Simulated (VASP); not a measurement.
Input of a VASP 6.6.1 run:

File INCAR:

```
SYSTEM = CsYbF3
PREC = Accurate
ENCUT = 520
EDIFF = 1E-7
ISMEAR = 0
SIGMA = 0.1
LREAL = .FALSE.
LASPH = .TRUE.
NELM = 60
ALGO = Normal
ISIF = 2
LWAVE = .FALSE.
LCHARG = .TRUE.
GGA = PS
LELF = .TRUE.
LVHAR = .TRUE.
NBANDS = 35
```

KPOINTS

```
Automatic mesh
0
G
  8 8 8
  0 0 0
```

POSCAR

```
CsYbF3
1.0
    4.5087880000     -0.0375732333     -0.0375732333
   -0.0375732333      4.5087880000     -0.0375732333
   -0.0375732333     -0.0375732333      4.5087880000
Cs Yb F
1 1 3
Direct
    0.0000000000      0.0000000000      0.0000000000
    0.5000000000      0.5000000000      0.5000000000
    0.0000000000      0.5000000000      0.5000000000
    0.5000000000      0.5000000000      0.0000000000
    0.5000000000      0.0000000000      0.5000000000
```

Potentials or basis: VASP PAW PBE potentials, release 64 (Cs_sv, Yb, F).

Run with:

```console
$ cat potpaw_PBE.64/Cs_sv/POTCAR potpaw_PBE.64/Yb/POTCAR potpaw_PBE.64/F/POTCAR > POTCAR
$ mpirun -np 1 vasp_std > vasp.out
```

Estimate the pressure.

2.4 GPa.

Predict the band gap on the k mesh.

zero (filled and empty bands overlap).

Stress tensor (GPa, compression positive):
```
2.42 0.31 0.31
0.31 2.42 0.31
0.31 0.31 2.42
```

Caveat: the PAW data sets were made with another functional, which shifts forces and pressure a little; spin-orbit coupling is left out, which moves the levels of the heavy elements. With open d or f shells a metallic result of PBEsol can be an artefact of self-interaction; +U or a hybrid may open a gap.

The PBEsol single point behind this (5 atoms in its input) took 5.1 min (wall time) on one MPI rank of AMD EPYC 9R45 (Zen 5). The host was shared with other jobs.
